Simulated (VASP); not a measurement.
# K2Au2F7 (a cell with a defect) in VASP: notebook, part 2 of 2

VASP 6.6.1. Earlier steps stand in the parts before.

### Step 3. Single point, PBE

The input, INCAR:

```
ALGO = Fast
EDIFF = 1E-6
ENCUT = 520
GGA = PE
ISIF = 2
ISMEAR = 0
LASPH = True
LCHARG = False
LREAL = False
LWAVE = False
NBANDS = 56
NELM = 100
PREC = Accurate
SIGMA = 0.1
```

The input, KPOINTS:

```
k-points
0
Gamma
  3 3 3
```

The input, POSCAR:

```
K2Au2F7
1.0
    0.0000000000      5.9434410000      0.0000002600
    5.9434410000      0.0000000000      0.0000002600
    2.9717207500      2.9717207500     -5.6457727400
F K Au
7 2 2
Direct
    0.2773760954      0.4433723592      0.7707960252
    0.4119364448      0.9135061583      0.7991794131
    0.9419553341      0.7790153806      0.7705936189
    0.7099721155      0.5520333053      0.2429106504
   -0.1468533386      0.3547646635      0.6550175192
    0.0501430580      0.2116614444      0.2431102227
    0.5946841945      0.0963297900      0.2003602043
    0.2670952517      0.2252715001      0.5063955387
    0.7236114652      0.7686917478      0.5063900939
    0.5313903503      0.0329970795     -0.0288257889
   -0.0063789931      0.4952827547      0.0076400750
```

Potentials or basis: VASP PAW PBE potentials, release 64 (F, K_sv, Au).

Launch:

```sh
cat potpaw_PBE.64/F/POTCAR potpaw_PBE.64/K_sv/POTCAR potpaw_PBE.64/Au/POTCAR > POTCAR
mpirun -np 1 vasp_std > vasp.out
```

OUTCAR:

```text
EDIFF = 1E-6
   ENCUT = 520
   GGA = PE
   ISIF = 2
   ISMEAR = 0
   LASPH = True
   LREAL = False
   NELM = 100
   PREC = Accurate

 ion  position               nearest neighbor table
   1  0.277  0.443  0.771-  11 1.94   9 2.65   8 2.70
   2  0.412  0.914  0.799-  10 1.98   9 2.59   8 2.59
   3  0.942  0.779  0.771-  11 1.94   8 2.65   9 2.70
   4  0.710  0.552  0.243-  11 1.95   8 2.64   9 2.69
   5  0.853  0.355  0.655-  10 2.25   8 2.50   9 2.50
   6  0.050  0.212  0.243-  11 1.95   9 2.64   8 2.69
   7  0.595  0.096  0.200-  10 1.98   8 2.62   9 2.62
   8  0.267  0.225  0.506-   5 2.50   2 2.59   7 2.62   4 2.64   3 2.65   6 2.69   1 2.70
   9  0.724  0.769  0.506-   5 2.50   2 2.59   7 2.62   6 2.64   1 2.65   4 2.69   3 2.70
  10  0.531  0.033  0.971-   7 1.98   2 1.98   5 2.25
  11  0.994  0.495  0.008-   3 1.94   1 1.94   6 1.95   4 1.95

  LATTYP: Found a body centered tetragonal cell.
 ALAT       =     5.9434410000
 C/A-ratio  =     1.8998331101

  Lattice vectors:

 A1 = (  -2.9717207500,   2.9717202500,   5.6457730000)
 A2 = (   2.9717202500,  -2.9717207500,   5.6457730000)
 A3 = (   2.9717207500,   2.9717207500,  -5.6457727400)

Analysis of symmetry for initial positions (statically):
=====================================================================
 Subroutine PRICEL returns:
 Original cell was already a primitive cell.

 Routine SETGRP: Setting up the symmetry group for a
 body centered tetragonal supercell.

 Subroutine GETGRP returns: Found  1 space group operations
 (whereof  1 operations were pure point group operations)
 out of a pool of 16 trial point group operations.

The static configuration has the point symmetry C_1 .

Analysis of symmetry for dynamics (positions and initial velocities):
=====================================================================
 Subroutine PRICEL returns:
 Original cell was already a primitive cell.
[... 144 lines left out ...]
   LEPSILON=     F    determine dielectric tensor
   LRPA    =     F    only Hartree local field effects (RPA)
 non-spin polarized calculation
 RMM-DIIS sequential band-by-band and
 Gauss-broadening in eV      SIGMA  =   0.10
  energy-cutoff  :      520.00
  volume of cell :      199.43
 maximum number of plane-waves:      5387
 NGX is ok and might be reduce to    48
   NGX = 23   NGY = 23   NGZ = 27

 number of electron      88.9999998 magnetization

 Free energy of the ion-electron system (eV)
  ---------------------------------------------------
  ext. energy  EPLUGINS =         0.00000000
  ---------------------------------------------------
  free energy    TOTEN  =       -39.41486269 eV

  energy without entropy =      -39.36372486  energy(sigma->0) =      -39.38929378

 E-fermi :  -0.6111     XC(G=0):  -8.5040

 val. band max:       -0.6439754961   @ k =  -0.3333  -0.3333   0.3333
 cond. band min:      -0.5955150220   @ k =   0.0000   0.3333   0.0000
 fundamental gap:      0.0484604741
 Fermi energy:        -0.6110935121

 k-point     1 :       0.0000    0.0000    0.0000
  band No.  band energies     occupation
      1     -27.7392      2.00000
      2     -27.6990      2.00000
      3     -23.1719      2.00000
      4     -22.9570      2.00000
      5     -22.7903      2.00000
      6     -22.7452      2.00000
[... 815 lines left out ...]
     55       9.3568      0.00000
     56       9.5049      0.00000

------------------------ aborting loop because EDIFF is reached ----------------------------------------

  FORCE on cell =-STRESS in cart. coord.  units (eV):
  Direction    XX          YY          ZZ          XY          YZ          ZX
  --------------------------------------------------------------------------------------
  -------------------------------------------------------------------------------------
  Total        3.8420495      3.8400621      3.0408589      0.1543890     -0.7611265     -0.7615892
  in kB       30.8655634     30.8495977     24.4291037      1.2403025     -6.1146006     -6.1183180
  external PRESSURE =      28.7147549 kB  Pullay stress =       0.0000000 kB

 VOLUME and BASIS-vectors are now :
 -----------------------------------------------------------------------------
  energy-cutoff  :      520.00
  volume of cell :      199.43
      direct lattice vectors                 reciprocal lattice vectors
     0.000000000  5.943441000  0.000000260    -0.000000004  0.168252697  0.088561839
     5.943441000  0.000000000  0.000000260     0.168252697 -0.000000004  0.088561839
     2.971720750  2.971720750 -5.645772740     0.000000008  0.000000008 -0.177123664

 POSITION                                       TOTAL-FORCE (eV/Angst)
 -----------------------------------------------------------------------------------
      4.92575      3.93916     -4.35174        -0.048009      0.042327      0.179354
      7.80431      4.82326     -4.51199         0.011015      0.010406      0.125152
      6.92002      7.88844     -4.35060         0.042705     -0.048287      0.179155
      4.00284      4.94154     -1.37142         0.086711     -0.008048     -0.069449
      4.05505      7.01716     -3.69808        -0.292054     -0.291989     -0.594520
      1.98045      1.02048     -1.37255        -0.007949      0.086703     -0.068719
      1.16794      4.12989     -1.13119         0.082683      0.082587     -0.043846
      2.84375      3.09233     -2.85899         0.091933     -0.047189      0.052741
      6.07352      5.80559     -2.85896        -0.047388      0.092020      0.052737
      3.08217      6.04435     -5.48303         0.074411      0.074716      0.165398
      2.96639      5.92823     -0.04313         0.005940      0.006754      0.021998
 -----------------------------------------------------------------------------------
    total drift:                               -0.001543     -0.001411     -0.002618

  FREE ENERGIE OF THE ION-ELECTRON SYSTEM (eV)
  ---------------------------------------------------
  free  energy   TOTEN  =       -39.4148626946 eV

  energy  without entropy=      -39.3637248637  energy(sigma->0) =      -39.38929378
```

OSZICAR:

```text
N       E                     dE             d eps       ncg     rms          rms(c)
DAV:   1     0.750837168386E+03    0.75084E+03   -0.47320E+04  1568   0.150E+03
DAV:   2     0.859789373645E+01   -0.74224E+03   -0.72004E+03  1800   0.395E+02
DAV:   3    -0.475252205840E+02   -0.56123E+02   -0.55676E+02  1928   0.111E+02
[... 14 lines left out ...]
RMM:  18    -0.394148525221E+02   -0.10081E-04   -0.93732E-05  2661   0.251E-02    0.217E-03
RMM:  19    -0.394148579665E+02   -0.54445E-05   -0.49331E-05  2523   0.180E-02    0.481E-03
RMM:  20    -0.394148606263E+02   -0.26598E-05   -0.24621E-05  2417   0.130E-02    0.769E-04
RMM:  21    -0.394148621738E+02   -0.15474E-05   -0.13815E-05  1916   0.942E-03    0.139E-03
RMM:  22    -0.394148626946E+02   -0.52080E-06   -0.72501E-06  1720   0.700E-03
   1 F= -.39414863E+02 E0= -.39389294E+02  d E =-.511378E-01
```

It took 3.7 min on 1 thread of Intel Xeon Platinum 8488C (Sapphire Rapids), shared host; peak memory 0.42 GiB.

Results:

```
Free energy            : -39.4149 eV
Pressure               : 2.9 GPa
Largest force          : 0.724 eV/Å
Band gap on the k mesh : none (metal or under the smearing width)
```

Forces on the atoms (eV/Å):
```
F   -0.048  0.042  0.179
F    0.011  0.010  0.125
F    0.043 -0.048  0.179
F    0.087 -0.008 -0.069
F   -0.292 -0.292 -0.595
F   -0.008  0.087 -0.069
F    0.083  0.083 -0.044
K    0.092 -0.047  0.053
K   -0.047  0.092  0.053
Au   0.074  0.075  0.165
Au   0.006  0.007  0.022
```

Caveat: the k mesh is coarse (spacing up to 0.40 Å⁻¹), so the values aren't converged; an odd number of electrons without spin polarisation forces a metal; a magnetic or distorted state may lie lower. The run has no spin-orbit coupling, so splittings on Au are missing.

### Step 4. Single point, PBE

The input, INCAR:

```
SYSTEM = K2Au2F7
PREC = Accurate
ENCUT = 520
EDIFF = 1E-7
ISMEAR = 0
SIGMA = 0.1
LREAL = .False.
LASPH = .True.
NELM = 80
ALGO = Fast
ISIF = 2
LWAVE = .False.
LCHARG = .True.
GGA = PE
LELF = .True.
LVHAR = .True.
NBANDS = 56
```

The input, KPOINTS:

```
regular mesh
0
Gamma
  3 3 3
  0 0 0
```

The input, POSCAR:

```
K2Au2F7
1.0
    0.0000000000      5.9434410000      0.0000002600
    5.9434410000      0.0000000000      0.0000002600
    2.9717207500      2.9717207500     -5.6457727400
F K Au
7 2 2
Direct
    0.2815633778      0.4534299783      0.7568048499
    0.4184980805      0.9199165349      0.7934939209
    0.9523976347      0.7828958259      0.7561399737
    0.7173628052      0.5525835132      0.2381864082
   -0.1866393031      0.3150160511      0.7207183535
    0.0504077219      0.2194316930      0.2388234759
    0.5580287869      0.0599890150      0.2396170060
    0.2556699948      0.2387881918      0.5074963624
    0.7371226254      0.7575101416      0.5072179701
    0.5019532558      0.0042191991      0.0034291376
   -0.0019972314      0.4996621609     -0.0020501836
```

Potentials or basis: VASP PAW PBE potentials, release 64 (F, K_sv, Au).

Launch:

```sh
cat potpaw_PBE.64/F/POTCAR potpaw_PBE.64/K_sv/POTCAR potpaw_PBE.64/Au/POTCAR > POTCAR
mpirun -np 1 vasp_std > vasp.out
```

OUTCAR:

```text
SYSTEM = K2Au2F7
   PREC = Accurate
   ENCUT = 520
   EDIFF = 1E-7
   ISMEAR = 0
   LREAL = .False.
   LASPH = .True.
   NELM = 80
   ISIF = 2
   GGA = PE

 ion  position               nearest neighbor table
   1  0.282  0.453  0.757-  11 1.94   8 2.62   9 2.64
   2  0.418  0.920  0.793-  10 1.98   9 2.65   8 2.65
   3  0.952  0.783  0.756-  11 1.94   9 2.62   8 2.64
   4  0.717  0.553  0.238-  11 1.95   9 2.69   8 2.69
   5  0.813  0.315  0.721-  10 2.14   8 2.57   9 2.57
   6  0.050  0.219  0.239-  11 1.95   8 2.68   9 2.69
[... 1041 lines left out ...]
  external PRESSURE =      28.2049759 kB  Pullay stress =       0.0000000 kB

 VOLUME and BASIS-vectors are now :
 -----------------------------------------------------------------------------
  energy-cutoff  :      520.00
  volume of cell :      199.43
      direct lattice vectors                 reciprocal lattice vectors
     0.000000000  5.943441000  0.000000260    -0.000000004  0.168252697  0.088561839
     5.943441000  0.000000000  0.000000260     0.168252697 -0.000000004  0.088561839
     2.971720750  2.971720750 -5.645772740     0.000000008  0.000000008 -0.177123664

 POSITION                                       TOTAL-FORCE (eV/Angst)
 -----------------------------------------------------------------------------------
      4.94395      3.92247     -4.27275        -0.049964      0.054559      0.070596
      7.82551      4.84536     -4.47989        -0.046793     -0.054133      0.041717
      6.90013      7.90756     -4.26899         0.056987     -0.051133      0.072093
      3.99207      4.97143     -1.34475         0.057726     -0.044990     -0.068574
      4.01405      6.97593     -4.06901         0.000034     -0.001773     -0.004223
      2.01390      1.00931     -1.34834        -0.048875      0.057939     -0.070584
      1.06862      4.02869     -1.35282         0.049368      0.045440     -0.057491
      2.92736      3.02770     -2.86521         0.002693      0.003873      0.006238
      6.00953      5.88836     -2.86364         0.001581      0.002790      0.006200
      0.03527      2.99352     -0.01936        -0.010408      0.003259      0.005693
      5.93534      8.89720     -5.63420        -0.012349     -0.015832     -0.001665
 -----------------------------------------------------------------------------------
    total drift:                               -0.001343     -0.000617      0.001713

  FREE ENERGIE OF THE ION-ELECTRON SYSTEM (eV)
  ---------------------------------------------------
  free  energy   TOTEN  =       -39.5404447614 eV

  energy  without entropy=      -39.4885746323  energy(sigma->0) =      -39.51450970
```

OSZICAR:

```text
N       E                     dE             d eps       ncg     rms          rms(c)
DAV:   1     0.751840981886E+03    0.75184E+03   -0.47309E+04  1568   0.150E+03
DAV:   2     0.831982137618E+01   -0.74352E+03   -0.72199E+03  1808   0.395E+02
DAV:   3    -0.477710503155E+02   -0.56091E+02   -0.55667E+02  1928   0.111E+02
[... 18 lines left out ...]
RMM:  22    -0.395404440244E+02   -0.72423E-06   -0.64567E-06  2599   0.676E-03    0.745E-04
RMM:  23    -0.395404443991E+02   -0.37464E-06   -0.35337E-06  2347   0.493E-03    0.622E-04
RMM:  24    -0.395404446193E+02   -0.22021E-06   -0.18164E-06  2102   0.369E-03    0.254E-04
RMM:  25    -0.395404447180E+02   -0.98732E-07   -0.10208E-06  1778   0.284E-03    0.347E-04
RMM:  26    -0.395404447614E+02   -0.43412E-07   -0.55440E-07  1567   0.228E-03
   1 F= -.39540445E+02 E0= -.39514510E+02  d E =-.518701E-01
```

stdout:

```text
[... 23 lines left out ...]
```

Run time: 4.6 min. Hardware: 1 thread of Intel Xeon Platinum 8488C (Sapphire Rapids), shared host; peak memory 0.42 GiB.

Results:

| Item | Value |
| --- | --- |
| Free energy | -39.5404 eV |
| Pressure | 2.8 GPa |
| Largest force | 0.105 eV/Å |
| Band gap on the k mesh | none (metal or under the smearing width) |

Forces on the atoms (eV/Å):
```
F   -0.050  0.055  0.071
F   -0.047 -0.054  0.042
F    0.057 -0.051  0.072
F    0.058 -0.045 -0.069
F    0.000 -0.002 -0.004
F   -0.049  0.058 -0.071
F    0.049  0.045 -0.057
K    0.003  0.004  0.006
K    0.002  0.003  0.006
Au  -0.010  0.003  0.006
Au  -0.012 -0.016 -0.002
```

Stress tensor (GPa, compression positive):
```
 2.90  0.09 -0.30
 0.09  2.90 -0.31
-0.30 -0.31  2.67
```

Caveat: the k mesh is coarse (spacing up to 0.40 Å⁻¹), so the values aren't converged; an odd number of electrons without spin polarisation forces a metal; a magnetic or distorted state may lie lower.

### Step 5. Single point, PBE

The input, INCAR:

```
PREC = Accurate
ENCUT = 520
EDIFF = 1E-6
ISMEAR = 0
SIGMA = 0.1
LREAL = False
LASPH = True
NELM = 100
ALGO = Fast
ISIF = 2
LWAVE = False
LCHARG = False
GGA = PE
NBANDS = 56
```

The input, KPOINTS:

```
Automatic mesh
0
Gamma
  3 3 3
```

The input, POSCAR:

```
K2Au2F7
1.0
    0.0000000000      5.9434410000      0.0000002600
    5.9434410000      0.0000000000      0.0000002600
    2.9717207500      2.9717207500     -5.6457727400
F K Au
7 2 2
Direct
    0.2818582702      0.4497218025      0.7616714998
    0.4414491127      0.9428021168      0.7602481640
    0.9488926743      0.7830301715      0.7617739233
    0.7179256659      0.5481792177      0.2437743056
    0.1857609595      0.6869482347      0.2792471995
    0.0473141248      0.2187432683      0.2435811947
    0.5809175474      0.0819978138      0.2067851871
    0.2621338643      0.2448109028      0.4928080282
    0.7434635337      0.7632840383      0.4930222168
    0.4967668395     -0.0014161154     -0.0032046758
    0.0012708233      0.5022417255      0.0023137897
```

Launch:

```sh
cat potpaw_PBE.64/F/POTCAR potpaw_PBE.64/K_sv/POTCAR potpaw_PBE.64/Au/POTCAR > POTCAR
mpirun -np 1 vasp_std > vasp.out
```

Wall time 5.5 min (1 thread of Intel Xeon Platinum 8488C (Sapphire Rapids), shared host); peak memory 0.42 GiB.

The run converged. Its results:

| Property | Result |
| --- | --- |
| Free energy | -39.5404 eV |
| Pressure | 2.8 GPa |
| Largest force | 0.107 eV/Å |
| Band gap on the k mesh | none (metal or under the smearing width) |

Forces in eV/Å, atoms in the order of the input:
```
F   -0.054  0.043  0.065
F   -0.045 -0.049  0.053
F    0.043 -0.060  0.067
F    0.052 -0.057 -0.074
F    0.005  0.004  0.008
F   -0.056  0.051 -0.076
F    0.055  0.049 -0.047
K   -0.004 -0.003 -0.005
K   -0.004 -0.002 -0.005
Au  -0.010  0.004 -0.002
Au   0.019  0.020  0.015
```

Stress tensor (GPa, compression positive):
```
 2.89  0.09 -0.30
 0.09  2.89 -0.31
-0.30 -0.31  2.67
```

Levels at points of the mesh, in eV from the Fermi level:
```tsv
k point	band 40	band 41	band 42	band 43	band 44	band 45	band 46	band 47	band 48	band 49
(0.00, 0.00, 0.00)	-1.67	-1.46	-1.09	-0.98	-0.84	-0.05	1.17	3.15	5.96	7.15
```

Caveat: the k mesh is coarse (spacing up to 0.40 Å⁻¹), so the values aren't converged; an odd number of electrons without spin polarisation forces a metal; a magnetic or distorted state may lie lower.
